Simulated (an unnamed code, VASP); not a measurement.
# TiS2: VASP beside the unnamed code, part 2 of 2

Aim: how closely do two programs agree when they are given the same cell, functional and k mesh? The cell is taken from a series of VASP runs on this material, whose earlier steps may have relaxed, scaled or displaced it; both programs get it as it stands.

VASP 6.6.1 and the unnamed code.

So far: Starting point; the unnamed code: band structure, HSE06.

## (3) VASP: band structure, HSE06

Level of this step: HSE06, no spin polarisation; plane waves and PAW (Ti_sv, S) (VASP).

The same cell, functional, mesh and smearing now go to VASP, with its own data sets and cutoff.

Lines of VASP's logs that name or quote its potential files are left out.

The run reads the wave functions of an earlier VASP run, which isn't shown here.

INCAR reads:

```
SYSTEM = TiS2
PREC = Accurate
ENCUT = 400
EDIFF = 1E-06
NELM = 100
ISMEAR = 0
SIGMA = 0.02
LREAL = .FALSE.
ALGO = Normal
LHFCALC = .TRUE.
AEXX = 0.25
GGA = PE
HFSCREEN = 0.2
LASPH = .TRUE.
NBANDS = 18
PRECFOCK = Fast
LORBIT = 11
LWAVE = .FALSE.
LCHARG = .FALSE.
KPAR = 4
ISIF = 2
```

POSCAR reads:

```
TiS2
1.0
    3.4120001400      0.0000000000      0.0000000000
   -1.7060000700      2.9548787990      0.0000000000
    0.0000000000      0.0000000000      5.6950000000
Ti S
1 2
Direct
    0.0000000000      0.0000000000      0.0000000000
    0.3333333330      0.6666666670      0.2482062138
    0.6666666670      0.3333333330      0.7517937862
```

KPOINTS reads:

```
Automatic mesh
0
Gamma
6 6 4
0 0 0
```

KPOINTS_OPT reads:

```
Line mode
8
Line-mode
Reciprocal
  0.00000000   0.00000000   0.00000000 GAMMA
  0.50000000   0.00000000   0.00000000 M

  0.50000000   0.00000000   0.00000000 M
  0.33333333   0.33333333   0.00000000 K

  0.33333333   0.33333333   0.00000000 K
  0.00000000   0.00000000   0.00000000 GAMMA

  0.00000000   0.00000000   0.00000000 GAMMA
  0.00000000   0.00000000   0.50000000 A

  0.00000000   0.00000000   0.50000000 A
  0.50000000   0.00000000   0.50000000 L

  0.50000000   0.00000000   0.50000000 L
  0.33333333   0.33333333   0.50000000 H

  0.33333333   0.33333333   0.50000000 H
  0.00000000   0.00000000   0.50000000 A

  0.50000000   0.00000000   0.50000000 L
  0.50000000   0.00000000   0.00000000 M

  0.33333333   0.33333333   0.00000000 K
  0.33333333   0.33333333   0.50000000 H
```

Potentials, in the order of the species: Ti_sv and S (PBE family, release 64).

On the command line:

```sh
$ mpirun -np 4 vasp_std
```

Numbers of over 12 decimals in the logs are rounded to 6 here.

The log of the run:

```text
[banner, memory and clock lines left out]
running    4 mpi-ranks, on    1 nodes
 distrk:  each k-point on    1 cores,    4 groups
 distr:  one band on    1 cores,    1 groups

 POSCAR found type information on POSCAR TiS
 POSCAR found :  2 types and       3 ions
 LDA part: xc-table for (Slater+PW92), standard interpolation
 found WAVECAR, reading the header
 POSCAR, INCAR and KPOINTS ok, starting setup
 FFT: planning ... GRIDC
 FFT: planning ... GRID_SOFT
 FFT: planning ... GRID
 reading WAVECAR
 the WAVECAR file was read successfully
 initial charge from wavefunction
 entering main loop
       N       E                     dE             d eps       ncg     rms          rms(c)
DAV:   1    -0.244384329972E+02   -0.24438E+02   -0.23084E+00   868   0.987E+00    0.325E+00
DAV:   2    -0.242370416079E+02    0.20139E+00   -0.11626E+00   886   0.119E+01    0.181E+00
DAV:   3    -0.242680597060E+02   -0.31018E-01   -0.42893E-02   914   0.251E+00    0.992E-01
DAV:   4    -0.242653240305E+02    0.27357E-02   -0.47479E-02  1102   0.181E+00    0.509E-01
DAV:   5    -0.242645750341E+02    0.74900E-03   -0.82510E-03   894   0.112E+00    0.280E-01
DAV:   6    -0.242649477154E+02   -0.37268E-03   -0.10256E-03  1116   0.219E-01    0.169E-01
DAV:   7    -0.242648820790E+02    0.65636E-04   -0.52092E-04   950   0.267E-01    0.800E-02
DAV:   8    -0.242649003540E+02   -0.18275E-04   -0.19415E-05   990   0.488E-02    0.470E-02
DAV:   9    -0.242649032757E+02   -0.29217E-05   -0.22607E-05  1208   0.382E-02    0.296E-02
DAV:  10    -0.242649049549E+02   -0.16792E-05   -0.52747E-06   938   0.288E-02    0.147E-02
DAV:  11    -0.242649061559E+02   -0.12010E-05   -0.71198E-07   538   0.785E-03    0.819E-03
DAV:  12    -0.242649066941E+02   -0.53819E-06   -0.39504E-07   484   0.743E-03
   1 F= -.24264907E+02 E0= -.24264907E+02  d E =-.400314E-90
 Start KPOINTS_OPT (optional k-point list driver)
k-point batch [1-24\72]
       N       E                     dE             ncg
DAV:   1    -0.209024817860E+04   -0.14947E+05      864
DAV:   2    -0.712954459995E+04   -0.50393E+04      946
DAV:   3    -0.766331255065E+04   -0.53377E+03     1208
DAV:   4    -0.769300094537E+04   -0.29688E+02     1084
DAV:   5    -0.769402181803E+04   -0.10209E+01     1270
DAV:   6    -0.769405228384E+04   -0.30466E-01     1282
DAV:   7    -0.769405287109E+04   -0.58725E-03     1298
DAV:   8    -0.769405288290E+04   -0.11803E-04      994
DAV:   9    -0.769405288320E+04   -0.30339E-06      700
[...]
k-point batch [49-72\72]
       N       E                     dE             ncg
DAV:   1    -0.229204213019E+04   -0.19211E+05      864
DAV:   2    -0.718663553785E+04   -0.48946E+04      888
DAV:   3    -0.771041771988E+04   -0.52378E+03     1140
DAV:   4    -0.774821533298E+04   -0.37798E+02     1160
DAV:   5    -0.774951907055E+04   -0.13037E+01     1262
DAV:   6    -0.774955322780E+04   -0.34157E-01     1242
DAV:   7    -0.774955404841E+04   -0.82061E-03     1278
DAV:   8    -0.774955406641E+04   -0.17999E-04     1064
DAV:   9    -0.774955406681E+04   -0.39355E-06      742
```

OUTCAR, selected parts (step 3):

```text
ion  position               nearest neighbor table
   1  0.000  0.000  0.000-   2 2.42   3 2.42   3 2.42   2 2.42   3 2.42   2 2.42
   2  0.333  0.667  0.248-   1 2.42   1 2.42   1 2.42
   3  0.667  0.333  0.752-   1 2.42   1 2.42   1 2.42

  LATTYP: Found a hexagonal cell.
 ALAT       =     3.4120001400
 C/A-ratio  =     1.6691089585

 Subroutine GETGRP returns: Found 12 space group operations
 (whereof 12 operations were pure point group operations)

The static configuration has the point symmetry D_3d.

 Found     24 irreducible k-points:

   k-points           NKPTS =     24   k-points in BZ     NKDIM =    144   number of bands    NBANDS=     18

   dimension x,y,z NGX =    24 NGY =   24 NGZ =   40
   dimension x,y,z NGXF=    48 NGYF=   48 NGZF=   80

   ENCUT  =  400.0 eV  29.40 Ry    5.42 a.u.   5.56  5.56  9.29*2*pi/ulx,y,z

   NELECT =      24.0000    total number of electrons

 k-points in reciprocal lattice and weights: Automatic mesh
   0.00000000  0.00000000  0.00000000       0.007
   0.16666667 -0.00000000  0.00000000       0.042
   0.33333333 -0.00000000  0.00000000       0.042
   0.50000000  0.00000000  0.00000000       0.021
   0.16666667  0.16666667  0.00000000       0.042
   0.33333333  0.16666667  0.00000000       0.083
   0.33333333  0.33333333  0.00000000       0.014
   0.00000000  0.00000000  0.25000000       0.014
   0.16666667 -0.00000000  0.25000000       0.042
[...]
0.33333333  0.16666667  0.50000000       0.083
   0.33333333  0.33333333  0.50000000       0.014

  exchange ACFDT corr.  =         0.00000000  see jH, gK, PRB 81, 115126

 average (electrostatic) potential at core
       1 -71.5570       2 -82.0207       3 -82.0207

 E-fermi :   5.4192

 k-point     1 :       0.0000    0.0000    0.0000
  band No.  band energies     occupation
    ...
      8       1.7490      2.00000
      9       1.7490      2.00000
     10       4.9775      2.00000
     11       5.1107      2.00000
     12       5.1107      2.00000
     13       6.2695      0.00000
     14       6.2695      0.00000
     15       6.8668      0.00000
     16       9.3405      0.00000
     17       9.3405      0.00000
    ...

 k-point     2 :       0.1667   -0.0000    0.0000
  band No.  band energies     occupation
    ...
      8       1.2205      2.00000
      9       1.8571      2.00000
     10       3.0620      2.00000
     11       4.1498      2.00000
     12       4.7637      2.00000
     13       6.3873      0.00000
     14       7.1308      0.00000
     15       7.3219      0.00000
     16       8.9843      0.00000
     17       9.2165      0.00000
    ...

 k-point     3 :       0.3333   -0.0000    0.0000
  band No.  band energies     occupation
    ...
      8       0.6663      2.00000
      9       0.9298      2.00000
     10       1.9589      2.00000
     11       3.3600      2.00000
     12       3.3606      2.00000
     13       6.0927      0.00000
     14       7.5055      0.00000
     15       7.9050      0.00000
     16       9.4505      0.00000
     17       9.5179      0.00000
    ...

  Total       -0.3679814     -0.3679814     -0.2666711      0.0000000      0.0000000      0.0000000
  in kB      -10.2681928    -10.2681928     -7.4412204      0.0000000      0.0000000      0.0000000
  external PRESSURE =      -9.3258687 kB  Pullay stress =       0.0000000 kB

  energy-cutoff  :      400.00
  volume of cell :       57.42
      direct lattice vectors                 reciprocal lattice vectors
     3.412000140  0.000000000  0.000000000     0.293083224  0.169211678  0.000000000
    -1.706000070  2.954878799  0.000000000     0.000000000  0.338423356  0.000000000
     0.000000000  0.000000000  5.695000000     0.000000000  0.000000000  0.175592625

 POSITION                                       TOTAL-FORCE (eV/Angst)
 -----------------------------------------------------------------------------------
      0.00000      0.00000      0.00000         0.000000      0.000000      0.000000
     -0.00000      1.96992      1.41353        -0.000000      0.000000     -0.373685
      1.70600      0.98496      4.28147        -0.000000      0.000000      0.373685
 -----------------------------------------------------------------------------------
    total drift:                               -0.000000     -0.000000      0.000001

  FREE ENERGIE OF THE ION-ELECTRON SYSTEM (eV)
  ---------------------------------------------------
  free  energy   TOTEN  =       -24.2649066941 eV

  energy  without entropy=      -24.2649066941  energy(sigma->0) =      -24.26490669

 total charge
# of ion       s       p       d       tot
------------------------------------------
    1        2.191   6.215   1.663  10.069
    2        1.349   2.403   0.000   3.752
    3        1.349   2.403   0.000   3.752
--------------------------------------------------
tot          4.888  11.021   1.663  17.572

[... 3 further parts left out ...]
```

The run ends at a pressure of -0.93 GPa, with forces up to 0.37 eV/Å.

## (4) Differences

Known differences besides the potentials themselves: exact exchange at q = 0 is treated differently, which shows on coarse meshes; VASP keeps PBE cores, the unnamed code makes them for the functional; the cutoff is 420 eV in the unnamed code and 400 eV in VASP; VASP takes a coarser grid for exact exchange (PRECFOCK = Fast). Total energies have different zeros and are not compared.

Both answers:

```
                     quantity  unnamed  VASP  difference
               pressure (GPa)   -0.54  -0.93       +0.39
gap over the path points (eV)   0.604  0.591      +0.013
```

Forces (eV/Å; atoms numbered as in POSCAR):

```
atom       unnamed x, y, z          VASP x, y, z
 Ti1   0.000, 0.000, 0.000   0.000, 0.000, 0.000
  S2  0.000, 0.000, -0.377  0.000, 0.000, -0.374
  S3   0.000, 0.000, 0.377   0.000, 0.000, 0.374
```

Levels at points of the path, from each program's valence-band top (eV; 4 filled, then empty):

```
k (reciprocal lattice)                                 unnamed                                    VASP
     0.000 0.000 0.000    -3.36 -0.13 0.00 0.00 1.17 1.17 1.77    -3.36 -0.13 0.00 0.00 1.16 1.16 1.76
     0.429 0.000 0.000  -3.74 -3.18 -2.61 -1.89 0.88 2.43 2.92  -3.75 -3.18 -2.62 -1.90 0.87 2.42 2.92
     0.405 0.190 0.000  -3.60 -3.37 -3.09 -2.67 1.78 2.48 2.79  -3.60 -3.38 -3.10 -2.68 1.77 2.47 2.78
     0.190 0.190 0.000  -4.28 -3.26 -2.67 -1.39 1.57 2.45 2.77  -4.28 -3.26 -2.68 -1.41 1.56 2.44 2.75
     0.000 0.000 0.071  -3.36 -0.26 -0.01 -0.01 1.17 1.17 1.83  -3.36 -0.27 -0.01 -0.01 1.16 1.16 1.82
     0.000 0.000 0.500  -3.32 -2.74 -0.18 -0.18 1.15 1.15 2.40  -3.32 -2.74 -0.18 -0.18 1.14 1.14 2.38
     0.429 0.000 0.500  -3.35 -3.20 -1.62 -1.58 0.67 2.44 2.87  -3.35 -3.21 -1.63 -1.58 0.66 2.43 2.86
     0.500 0.000 0.500  -3.38 -3.28 -1.58 -1.54 0.60 2.42 2.89  -3.38 -3.29 -1.58 -1.56 0.59 2.41 2.88
     0.381 0.238 0.500  -3.91 -3.51 -2.72 -2.33 1.75 2.51 2.52  -3.92 -3.51 -2.73 -2.35 1.74 2.50 2.51
     0.190 0.190 0.500  -3.10 -2.91 -2.71 -1.70 1.76 2.02 2.77  -3.11 -2.91 -2.71 -1.71 1.75 2.01 2.76
```

The forces differ by 1.6 meV/Å r.m.s., which is 0.9 % of the r.m.s. force of 0.18 eV/Å (both taken over all components). Among the levels compared at these points, filled levels agree within 16 meV and empty ones within 22 meV.

## (5) What came out

```json
{
  "difference in gap over the path points (band structure, HSE06)": "0.013 eV"
}
```

In words: The difference in gap over the path points is 0.013 eV (band structure, HSE06), within the 0.08 eV picked in this series as the mark of a large difference. How closely two codes agree says nothing of how well the functional describes the real material.

[Lines on the potential files, build, host, timing and source positions are cut from VASP's logs without a mark.]

[Logs are printed without paths, hosts, clocks, repeated set-up lines and the standing remarks that a program may print on its own settings, such as how far it seeks lower states.]

[Hosts, paths, dates, database ids (printed as entryN), source tags and the programs' standing remarks are cut or masked in the printed files.]
